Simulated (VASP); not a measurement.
## BP: pressure against volume, fitted and tested on a withheld row

System: BP, 1 B and 1 P in the cell, space group F-43m. From the study “A VASP study of BP (LDA): structure first, properties next”.

Method: LDA; plane waves and PAW (B, P) (VASP 6.6.1). Settings shared by all rows: PAW datasets (B, P), PAW release LDA 64, 10×10×10 k-mesh, ENCUT 420 eV, ISMEAR 0, SIGMA 0.05 eV. Semilocal functionals usually underestimate gaps. No search among competing phases was made, and a listed structure need not be the one stable at ambient conditions. All values are for a static lattice at zero temperature.

Each row is one run; the cell is scaled evenly and the fractional positions agree within 0.0002.

Computed values, one withheld:

```csv
volume (Å³/atom),pressure (GPa)
10.636,12.16
10.862,7.71
11.088,?
11.315,-0.02
11.541,-3.36
11.767,-6.40
11.994,-9.16
```

Choose a law, fit it, and give the withheld pressure (volume = 11.088 Å³/atom).

**Law.** The bulk modulus is B = −dP/d ln V, and it changes with volume, so the pressure is fitted as a parabola in u = ln(V/11.315). In symbols, P = c0 + c1 u + c2 u², with pressure in GPa.

**Fit.** Least squares on 6 rows gives c0 = -0.018613, c1 = -176.062 and c2 = 331.866.

```csv
volume (Å³/atom),u,computed,fit,computed − fit
10.636,-0.061885,12.16,12.148,0.012
10.862,-0.040859,7.71,7.729,-0.019
11.315,0,-0.02,-0.019,-0.001
11.541,0.019777,-3.36,-3.371,0.011
11.767,0.03917,-6.40,-6.406,0.006
11.994,0.058277,-9.16,-9.152,-0.008
```

At V = 11.315, where u = 0, the slope gives B = −dP/d ln V = 176 GPa. The fit crosses zero pressure at u = -1.1e-4, V = 11.31 Å³/atom.

**Prediction.** At volume = 11.088 Å³/atom, u = -0.020266, so the law predicts 3.686 GPa. The computed value is 3.66 GPa, 0.026 below the prediction (0.7 % of it). The row lies between fitted rows, so this is an interpolation. The miss is 2.3 times the rms residual of the fit, 0.011.

Measured cost of this study's runs, whether or not they are used above (VASP, SCF, LDA, BP, 2 atoms, k-mesh 10×10×10, cutoff 420 eV): 6 runs, 5 to 7 s each, on 2 MPI ranks of Intel Xeon Platinum 8488C (Sapphire Rapids), shared host.

[Lines on the potential files, build, host, timing and source positions are cut from VASP's logs without a mark.]

[Logs are printed without paths, hosts, clocks, repeated set-up lines and the standing remarks that a program may print on its own settings, such as how far it seeks lower states.]

[Hosts, paths, dates, database ids (printed as entryN), source tags and the programs' standing remarks are cut or masked in the printed files.]

[A measured line is paired with the nearest computed mode of its activity, which favours agreement.]

[In band tables of VASP the shares of atoms and orbitals are scaled to a sum of 1 inside the atoms' spheres.]
